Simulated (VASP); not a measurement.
# Si30Sn (a cell with a defect) in VASP: further runs, part 2 of 2

VASP 6.6.1. Earlier steps stand in the parts before.

**3. Single point, r2SCAN**

POSCAR

```
Si30Sn
1.0
   -5.4697269700      5.4697269700      5.4697269700
    5.4697269700     -5.4697269700      5.4697269700
    5.4697269700      5.4697269700     -5.4697269700
Si Sn
30 1
Direct
   -0.0102371400     -0.0104168200      0.2403624700
   -0.0010962900      0.2501711400      0.0003517800
   -0.0037646800      0.5007068400      0.7474169200
    0.0068491100      0.7486332400      0.5000214400
    0.2507302600      0.0020893100      0.0043283700
    0.2493834700      0.2492205200      0.7596586900
    0.2496156500      0.7499485200      0.2492383200
    0.5004096600      0.0007272900      0.7507654000
    0.4742756800      0.2582849000      0.4999976900
    0.5080370200      0.5132776000      0.2617219000
    0.4985810400      0.7498523800     -0.0003040000
    0.7466112600      0.0092840400      0.5000159800
    0.7488481600      0.2532836700      0.2526032300
    0.7463995000      0.4977668200     -0.0043383000
    0.7461837800      0.7514466800      0.7381788400
   -0.0019666300      0.0004519200      0.4999956700
   -0.0074309300      0.2387118600      0.2420265500
   -0.0010500600      0.5000033900     -0.0007432100
    0.0002432500      0.7521647500      0.7487992300
    0.2442071000     -0.0039712800      0.2491901400
    0.2544114200      0.2557220000      0.0147804700
    0.2505416100      0.4967221300      0.7580576700
    0.2621725700      0.7467257700      0.5000132100
    0.4997054400      0.0007613700      0.0007485500
    0.4950001200      0.2468390900      0.7508119900
    0.5015573500      0.7556855000      0.2519691700
    0.7496292200      0.0037192200      0.7480647400
    0.7353441000      0.2605815600      0.5000088000
    0.7515053100      0.5033717100      0.2512148800
    0.7396556200      0.7409767900     -0.0147521800
    0.3138363500      0.4767231600      0.5000080700
```

INCAR.step1

```
PREC     = Accurate       # precision mode
ENCUT    = 440            # plane-wave cutoff, eV
ISMEAR   = -1             # smearing method
SIGMA    = 0.01           # smearing width, eV
LREAL    = Auto         
LASPH    = T              # aspherical terms in the spheres
NELM     = 120            # most SCF steps
NBANDS   = 88             # bands
GGA      = PE             # functional
ALGO     = Normal         # electronic algorithm
EDIFF    = 1E-5           # SCF threshold, eV
LWAVE    = T              # write WAVECAR
LCHARG   = F              # write CHGCAR
GGA_COMPAT= F
```

INCAR.step2

```
PREC     = Accurate       # precision mode
ENCUT    = 440            # plane-wave cutoff, eV
EDIFF    = 1E-6           # SCF threshold, eV
ISMEAR   = -1             # smearing method
SIGMA    = 0.01           # smearing width, eV
LREAL    = Auto         
LASPH    = T              # aspherical terms in the spheres
NELM     = 120            # most SCF steps
ALGO     = Normal         # electronic algorithm
ISIF     = 2              # what is computed and relaxed
LWAVE    = F              # write WAVECAR
LCHARG   = F              # write CHGCAR
METAGGA  = R2SCAN         # meta-GGA
LMIXTAU  = T            
NBANDS   = 88             # bands
ISTART   = 1            
GGA_COMPAT= F
```

KPOINTS

```
Automatic mesh
0
Gamma
  1 1 1
  0.25 0.25 0.25
```

Potentials or basis: VASP PAW PBE potentials, release 64 (Si, Sn_d).

Started as:

```
cat potpaw_PBE.64/Si/POTCAR potpaw_PBE.64/Sn_d/POTCAR > POTCAR
cp INCAR.step1 INCAR
mpirun -np 1 vasp_std > vasp.out
cp INCAR.step2 INCAR
mpirun -np 1 vasp_std > vasp.out
```

OUTCAR:

```text
PREC = Accurate
   ENCUT = 440
   EDIFF = 1E-6
   ISMEAR = -1
   LREAL = Auto
   LASPH = T
   NELM = 120
   ISIF = 2
   METAGGA = R2SCAN
   ISTART = 1

 ion  position               nearest neighbor table
   1  0.990  0.990  0.240-  17 2.35  20 2.36  30 2.38  16 2.40
   2  0.999  0.250  0.000-  17 2.35  21 2.36  27 2.36  18 2.37
   3  0.996  0.501  0.747-  19 2.37  28 2.37  18 2.38  22 2.39
   4  0.007  0.749  0.500-  29 2.37  19 2.37  16 2.41  23 2.43
   5  0.251  0.002  0.004-  21 2.36  20 2.36  24 2.37  19 2.39
   6  0.249  0.249  0.760-  22 2.35  25 2.36  21 2.38  16 2.40
[... 22 lines left out ...]
  29  0.752  0.503  0.251-  13 2.37   4 2.37  10 2.37  14 2.39
  30  0.740  0.741  0.985-  14 2.36  11 2.36   1 2.38  15 2.40
  31  0.314  0.477  0.500-  17 2.67  22 2.67  23 2.76   9 2.95  15 3.39  10 3.39

  LATTYP: Found a body centered cubic cell.
 ALAT       =    10.9394539400

  Lattice vectors:

 A1 = (  -5.4697269700,   5.4697269700,   5.4697269700)
 A2 = (   5.4697269700,  -5.4697269700,   5.4697269700)
 A3 = (   5.4697269700,   5.4697269700,  -5.4697269700)

Analysis of symmetry for initial positions (statically):
=====================================================================
 Subroutine PRICEL returns:
 Original cell was already a primitive cell.

 Routine SETGRP: Setting up the symmetry group for a
 body centered cubic supercell.

 Subroutine GETGRP returns: Found  1 space group operations
 (whereof  1 operations were pure point group operations)
 out of a pool of 48 trial point group operations.

The static configuration has the point symmetry C_1 .

Analysis of symmetry for dynamics (positions and initial velocities):
=====================================================================
 Subroutine PRICEL returns:
 Original cell was already a primitive cell.

 Routine SETGRP: Setting up the symmetry group for a
 body centered cubic supercell.

 Subroutine GETGRP returns: Found  1 space group operations
 (whereof  1 operations were pure point group operations)
 out of a pool of 48 trial point group operations.

The dynamic configuration has the point symmetry C_1 .

 Subroutine INISYM returns: Found  1 space group operations
 (whereof  1 operations are pure point group operations),
 and found     1 'primitive' translations

----------------------------------------------------------------------------------------

                                     Primitive cell

  volume of cell :     654.5713

  direct lattice vectors                    reciprocal lattice vectors
    -5.469726970  5.469726970  5.469726970     0.000000000  0.091412241  0.091412241
     5.469726970 -5.469726970  5.469726970     0.091412241  0.000000000  0.091412241
     5.469726970  5.469726970 -5.469726970     0.091412241  0.091412241  0.000000000

  length of vectors
     9.473845016  9.473845016  9.473845016     0.129276431  0.129276431  0.129276431

  position of ions in fractional coordinates (direct lattice)
     0.989762860  0.989583180  0.240362470
     0.998903710  0.250171140  0.000351780
     0.996235320  0.500706840  0.747416920
     0.006849110  0.748633240  0.500021440
     0.250730260  0.002089310  0.004328370
     0.249383470  0.249220520  0.759658690
[... 23 lines left out ...]
     0.739655620  0.740976790  0.985247820
     0.313836350  0.476723160  0.500008070

  ion indices of the primitive-cell ions
   primitive index   ion index
                 1           1
                 2           2
                 3           3
                 4           4
                 5           5
                 6           6
[... 23 lines left out ...]
                30          30
                31          31

----------------------------------------------------------------------------------------

 KPOINTS: Automatic mesh

Automatic generation of k-mesh.
 Grid dimensions read from file:
 generate k-points for:    1    1    1

 Generating k-lattice:

  Cartesian coordinates                     Fractional coordinates (reciprocal lattice)
     0.000000000  0.091412241  0.091412241     1.000000000  0.000000000  0.000000000
     0.091412241  0.000000000  0.091412241     0.000000000  1.000000000  0.000000000
     0.091412241  0.091412241  0.000000000     0.000000000  0.000000000  1.000000000

  Length of vectors
     0.129276431  0.129276431  0.129276431

  Shift w.r.t. Gamma in fractional coordinates (k-lattice)
     0.250000000  0.250000000  0.250000000

 Subroutine IBZKPT returns following result:
 ===========================================

 Found      1 irreducible k-points:

 Following reciprocal coordinates:
            Coordinates               Weight
  0.250000  0.250000  0.250000      2.000000
   k-points           NKPTS =      1   k-points in BZ     NKDIM =      1   number of bands    NBANDS=     88
   number of dos      NEDOS =    301   number of ions     NIONS =     31
   total plane-waves  NPLWV = 343000
   dimension x,y,z NGX =    70 NGY =   70 NGZ =   70
   dimension x,y,z NGXF=   140 NGYF=  140 NGZF=  140
   ions per type =              30   1
   NGX,Y,Z   is equivalent  to a cutoff of  12.28, 12.28, 12.28 a.u.
   NGXF,Y,Z  is equivalent  to a cutoff of  24.57, 24.57, 24.57 a.u.
 SYSTEM =  unknown system
   PREC   = accura    normal or accurate (medium, high low for compatibility)
   ISTART =      1    job   : 0-new  1-cont  2-samecut
   ICHARG =      0    charge: 1-file 2-atom 10-const
   ISPIN  =      1    spin polarized calculation?
   LNONCOLLINEAR =      F non collinear calculations
   LSORBIT =      F    spin-orbit coupling
   LASPH  =      T    aspherical Exc in radial PAW
   ENCUT  =  440.0 eV  32.34 Ry    5.69 a.u.  16.20 16.20 16.20*2*pi/ulx,y,z
   NELM   =    120;   NELMIN=  2; NELMDL=  0     # of ELM steps
   EDIFF  = 0.1E-05   stopping-criterion for ELM
   LREAL  =      T    real-space projection
   EDIFFG = 0.1E-04   stopping-criterion for IOM
   NSW    =      0    number of steps for IOM
   IBRION =     -1    ionic relax: 0-MD 1-quasi-New 2-CG
   NFREE  =      0    steps in history (QN), initial steepest desc. (CG)
   ISIF   =      2    stress and relaxation
   ISYM   =      2    0-nonsym 1-usesym 2-fastsym
   POTIM  = 0.5000    time-step for ionic-motion
   TEBEG  =    0.0;   TEEND  =   0.0 temperature during run
   PSTRESS=    0.0 pullay stress
   NELECT =     134.0000    total number of electrons
   NUPDOWN=      -1.0000    fix difference up-down
   EMIN   =  10.00;   EMAX   =-10.00  energy-range for DOS
   EFERMI =   0.00;   METHOD = LEGACY
   ISMEAR =    -1;   SIGMA  =   0.01  broadening in eV -4-tet -1-fermi 0-gaus
   EFERMI_NEDOS =   21; number of points for ismear=-14 and -15
   IALGO  =     38    algorithm
   IMIX   =      4    mixing-type and parameters
     AMIX     =   0.40;   BMIX     =  1.00
     AMIX_MAG =   1.60;   BMIX_MAG =  1.00
  volume/ion in A,a.u.               =      21.12       142.49
  Fermi-wavevector in a.u.,A,eV,Ry     =   0.964845  1.823292 12.666010  0.930925
  Thomas-Fermi vector in A             =   2.094511
   LORBIT       =      0    0 simple, 1 ext, 2 COOP (PROOUT), +10 PAW based schemes
   METAGGA = R2SCAN    functional components
   LHFCALC =     F    Hartree Fock is set to
   AEXX    =    0.0000 exact exchange contribution
   IVDW    =     0    specifies the selected vdW correction
   LEPSILON=     F    determine dielectric tensor
   LRPA    =     F    only Hartree local field effects (RPA)
 non-spin polarized calculation
  energy-cutoff  :      440.00
  volume of cell :      654.57
 maximum number of plane-waves:     13700
 NGX is ok and might be reduce to    64
   NGX = 33   NGY = 33   NGZ = 33

 number of electron     133.9999995 magnetization

 Free energy of the ion-electron system (eV)
  ---------------------------------------------------
  ext. energy  EPLUGINS =         0.00000000
  ---------------------------------------------------
  free energy    TOTEN  =      -282.15543721 eV

  energy without entropy =     -282.15543158  energy(sigma->0) =     -282.15543439

 E-fermi :   5.8725     XC(G=0):  -9.7359

 val. band max:        5.7585974352   @ k =   0.2500   0.2500   0.2500
 cond. band min:       5.9863027079   @ k =   0.2500   0.2500   0.2500
 fundamental gap:      0.2277052727
 Fermi energy:         5.8724500752

 k-point     1 :       0.2500    0.2500    0.2500
  band No.  band energies     occupation
      1     -16.4012      2.00000
      2     -16.3513      2.00000
      3     -16.3392      2.00000
      4     -16.3186      2.00000
      5     -16.3061      2.00000
      6      -6.1247      2.00000
[... 71 lines left out ...]
     78       7.3965      0.00000
     79       7.4976      0.00000
 [bands above 79 left out]

------------------------ aborting loop because EDIFF is reached ----------------------------------------

  FORCE on cell =-STRESS in cart. coord.  units (eV):
  Direction    XX          YY          ZZ          XY          YZ          ZX
  --------------------------------------------------------------------------------------
  -------------------------------------------------------------------------------------
  Total      -12.5077245    -12.5080144      0.0563621      4.0090105     -4.4745201      4.4829336
  in kB      -30.6148370    -30.6155467      0.1379560      9.8127523    -10.9521682     10.9727617
  external PRESSURE =     -20.3641426 kB  Pullay stress =       0.0000000 kB

 VOLUME and BASIS-vectors are now :
 -----------------------------------------------------------------------------
  energy-cutoff  :      440.00
  volume of cell :      654.57
      direct lattice vectors                 reciprocal lattice vectors
    -5.469726970  5.469726970  5.469726970     0.000000000  0.091412241  0.091412241
     5.469726970 -5.469726970  5.469726970     0.091412241  0.000000000  0.091412241
     5.469726970  5.469726970 -5.469726970     0.091412241  0.091412241  0.000000000

 POSITION                                       TOTAL-FORCE (eV/Angst)
 -----------------------------------------------------------------------------------
      1.31373      1.31570      9.51177         0.003347      0.001073      0.034722
     -4.09344      4.09729      6.83017        -0.002199      0.005247     -0.007159
      1.37776      6.79857      4.09970         0.002696     -0.005783      0.007078
      6.79234     -1.32238      1.39730        -0.004217      0.003551     -0.023773
     -1.33632      1.38367      1.35918         0.014697      0.001523     -0.004698
      4.15423      4.15602     -1.42790        -0.001115     -0.003935      0.036063
[... 23 lines left out ...]
      5.39626      5.38181      2.70962         0.013170      0.015940     -0.034687
      3.62585      1.84396      1.58924         0.061438     -0.058153     -0.114049
 -----------------------------------------------------------------------------------
    total drift:                               -0.002386      0.001342     -0.013293

  FREE ENERGIE OF THE ION-ELECTRON SYSTEM (eV)
  ---------------------------------------------------
  free  energy   TOTEN  =      -282.1554372086 eV

  energy  without entropy=     -282.1554315799  energy(sigma->0) =     -282.15543439
```

Wall time 12 min (1 thread of Intel Xeon 8259CL, shared host); peak memory 0.77 GiB.

What came out:

- Free energy: -282.1554 eV
- Pressure: -2.0 GPa
- Largest force: 0.142 eV/Å

Forces on the atoms (eV/Å):
```
Si   0.003  0.001  0.035
Si  -0.002  0.005 -0.007
Si   0.003 -0.006  0.007
Si  -0.004  0.004 -0.024
Si   0.015  0.002 -0.005
Si  -0.001 -0.004  0.036
Si   0.011  0.002  0.007
Si  -0.001 -0.011  0.006
Si  -0.032  0.032 -0.123
Si  -0.035 -0.073  0.109
Si  -0.006  0.002 -0.007
Si  -0.001  0.001 -0.026
Si   0.006 -0.003  0.007
Si  -0.001 -0.014 -0.005
Si   0.075  0.036  0.111
Si   0.003 -0.002 -0.012
Si  -0.023  0.037  0.017
Si   0.004  0.007 -0.002
Si  -0.020 -0.013 -0.010
Si   0.002  0.003 -0.007
Si  -0.016 -0.014 -0.035
Si  -0.041  0.022  0.019
Si   0.013 -0.013  0.050
Si  -0.008 -0.004 -0.002
Si  -0.003 -0.002 -0.007
Si   0.000  0.007 -0.005
Si  -0.007  0.000 -0.006
Si  -0.022  0.022  0.038
Si   0.013  0.020 -0.010
Si   0.013  0.016 -0.035
Sn   0.061 -0.058 -0.114
```

Stress tensor (GPa, compression positive):
```
-3.06  0.98  1.10
 0.98 -3.06 -1.10
 1.10 -1.10  0.01
```

Levels at points of the mesh, in eV from the Fermi level:
| k point | band 65 | band 66 | band 67 | band 68 | band 69 | band 70 |
| --- | --- | --- | --- | --- | --- | --- |
| (0.25, 0.25, 0.25) | -1.05 | -1.03 | -0.11 | 0.11 | 0.54 | 1.20 |

Caveat: the k points lie up to 0.81 Å⁻¹ apart; the PAW data sets were made with another functional, which shifts forces and pressure a little; spin-orbit coupling is left out, which moves the levels of the heavy elements.

**4. Single point, r2SCAN**

POSCAR

```
Si30Sn
1.0
   -5.4697269700      5.4697269700      5.4697269700
    5.4697269700     -5.4697269700      5.4697269700
    5.4697269700      5.4697269700     -5.4697269700
Si Sn
30 1
Direct
   -0.0056860500     -0.0051930900      0.2453855800
   -0.0018591900      0.2502174200     -0.0008983900
   -0.0013399900      0.5007436300      0.7463442400
    0.0049544200      0.7483049700      0.5000504500
    0.2490212300      0.0015560300      0.0019637100
    0.2490220100      0.2494477800      0.7541264300
    0.2486020500      0.7513090900      0.2489660300
    0.4993678700      0.0018820700      0.7508553400
    0.4797321300      0.2563039800      0.5001132600
    0.4965532200      0.5070682600      0.2547032400
    0.4988197100      0.7508522700      0.0000298600
    0.7468422300      0.0064835700      0.4998124700
    0.7526749300      0.2547364700      0.2540517600
    0.7466427400      0.4993653800     -0.0015230700
    0.7441014200      0.7532398600      0.7463055700
   -0.0018595300     -0.0000040500      0.4999389700
    0.0012579500      0.2453887300      0.2466376300
   -0.0009766000      0.5006367800     -0.0009502200
   -0.0037692300      0.7501523900      0.7475265400
    0.2455446800     -0.0022028600      0.2490086600
    0.2495358800      0.2523861600      0.0054977400
    0.2542018000      0.4985643300      0.7524629000
    0.2609375600      0.7480297300      0.4997741900
    0.5005657900      0.0019349900      0.0012944700
    0.4966295000      0.2485462800      0.7510069100
    0.4991160100      0.7546572600      0.2507635000
    0.7479063600      0.0032777600      0.7485851500
    0.7387304600      0.2580957000      0.5000717900
    0.7480379700      0.5027081800      0.2532409400
    0.7437146200      0.7462586100     -0.0059984400
    0.3416620800      0.4887968900      0.4989243000
```

INCAR.step1

```
SYSTEM = Si30Sn
ALGO = Normal ; EDIFF = 1E-5
ENCUT = 440 ; GGA = PE
GGA_COMPAT = .False. ; ISMEAR = -1
LASPH = .True. ; LCHARG = .False.
LREAL = Auto ; LWAVE = .True.
NBANDS = 88 ; NELM = 120
PREC = Accurate ; SIGMA = 0.01
```

INCAR.step2

```
SYSTEM = Si30Sn
ALGO = Normal ; EDIFF = 1E-6
ENCUT = 440 ; GGA_COMPAT = .False.
ISIF = 2 ; ISMEAR = -1
ISTART = 1 ; LASPH = .True.
LCHARG = .False. ; LMIXTAU = .True.
LREAL = Auto ; LWAVE = .False.
METAGGA = R2SCAN ; NBANDS = 88
NELM = 120 ; PREC = Accurate
SIGMA = 0.01
```

KPOINTS is that of step 3.

Started as:

```
cat potpaw_PBE.64/Si/POTCAR potpaw_PBE.64/Sn_d/POTCAR > POTCAR
cp INCAR.step1 INCAR
mpirun -np 1 vasp_std > vasp.out
cp INCAR.step2 INCAR
mpirun -np 1 vasp_std > vasp.out
```

Run time: 14 min. Hardware: 1 thread of Intel Xeon 8259CL, shared host; peak memory 0.76 GiB.

Results (log left out):

| Property | Result |
| --- | --- |
| Free energy | -282.1209 eV |
| Pressure | -2.2 GPa |
| Largest force | 0.152 eV/Å |

Forces on the atoms (eV/Å):
```
Si   0.002  0.010  0.042
Si   0.000  0.016  0.015
Si  -0.005 -0.018 -0.003
Si   0.003 -0.006 -0.020
Si   0.030  0.006  0.000
Si   0.005 -0.001  0.030
Si   0.027 -0.013  0.004
Si   0.013 -0.028  0.011
Si  -0.024  0.021 -0.095
Si  -0.059 -0.078  0.116
Si  -0.002  0.008  0.000
Si  -0.005  0.002 -0.012
Si   0.014 -0.001 -0.004
Si  -0.008 -0.016  0.000
Si   0.093  0.034  0.090
Si  -0.002 -0.001 -0.015
Si  -0.040  0.012 -0.006
Si   0.003  0.008  0.004
Si  -0.038 -0.020 -0.017
Si  -0.014  0.020 -0.013
Si   0.003 -0.008 -0.042
Si  -0.016  0.049 -0.003
Si   0.005 -0.002  0.071
Si  -0.016 -0.008  0.002
Si  -0.022  0.011 -0.011
Si   0.002  0.010 -0.024
Si  -0.009 -0.004 -0.024
Si  -0.016  0.019  0.025
Si   0.016  0.015 -0.011
Si   0.010 -0.005 -0.038
Sn   0.050 -0.032 -0.073
```

Stress tensor (GPa, compression positive):
```
-2.77  1.12  1.56
 1.12 -2.74 -1.54
 1.56 -1.54 -1.10
```

Levels at points of the mesh, in eV from the Fermi level:
```
           k point  band 64  band 65  band 66  band 67  band 68  band 69  band 70  band 71
(0.25, 0.25, 0.25)    -1.16    -1.02    -0.99    -0.02     0.02     0.57     1.26     1.31
```

Caveat: the k points lie up to 0.81 Å⁻¹ apart; the PAW data sets were made with another functional, which shifts forces and pressure a little; spin-orbit coupling is left out, which moves the levels of the heavy elements.

**5. Overview**

```tsv
level	potentials or basis	cell	cutoff (eV)	pressure (GPa)	largest force (eV/Å)
LDA	VASP PAW LDA potentials, release 64 (Si, Sn_d)	as given, atomic positions A	400	-3.9	0.10
r2SCAN	VASP PAW PBE potentials, release 64 (Si, Sn_d)	as given, atomic positions B	440	-2.0	0.14
r2SCAN	VASP PAW PBE potentials, release 64 (Si, Sn_d)	as given, atomic positions A	440	-2.2	0.15
```

Alike in all rows: task single point; no spin polarisation; k mesh 1 × 1 × 1, shifted; smearing fermi-dirac 0.01 eV.

Caveats: all runs use coarse meshes; spin-orbit coupling is left out, which moves the levels of the heavy elements; the PAW data sets were made with another functional, which shifts forces and pressure a little (at least some runs).

Absolute energies hang on the potentials; compare differences alone.
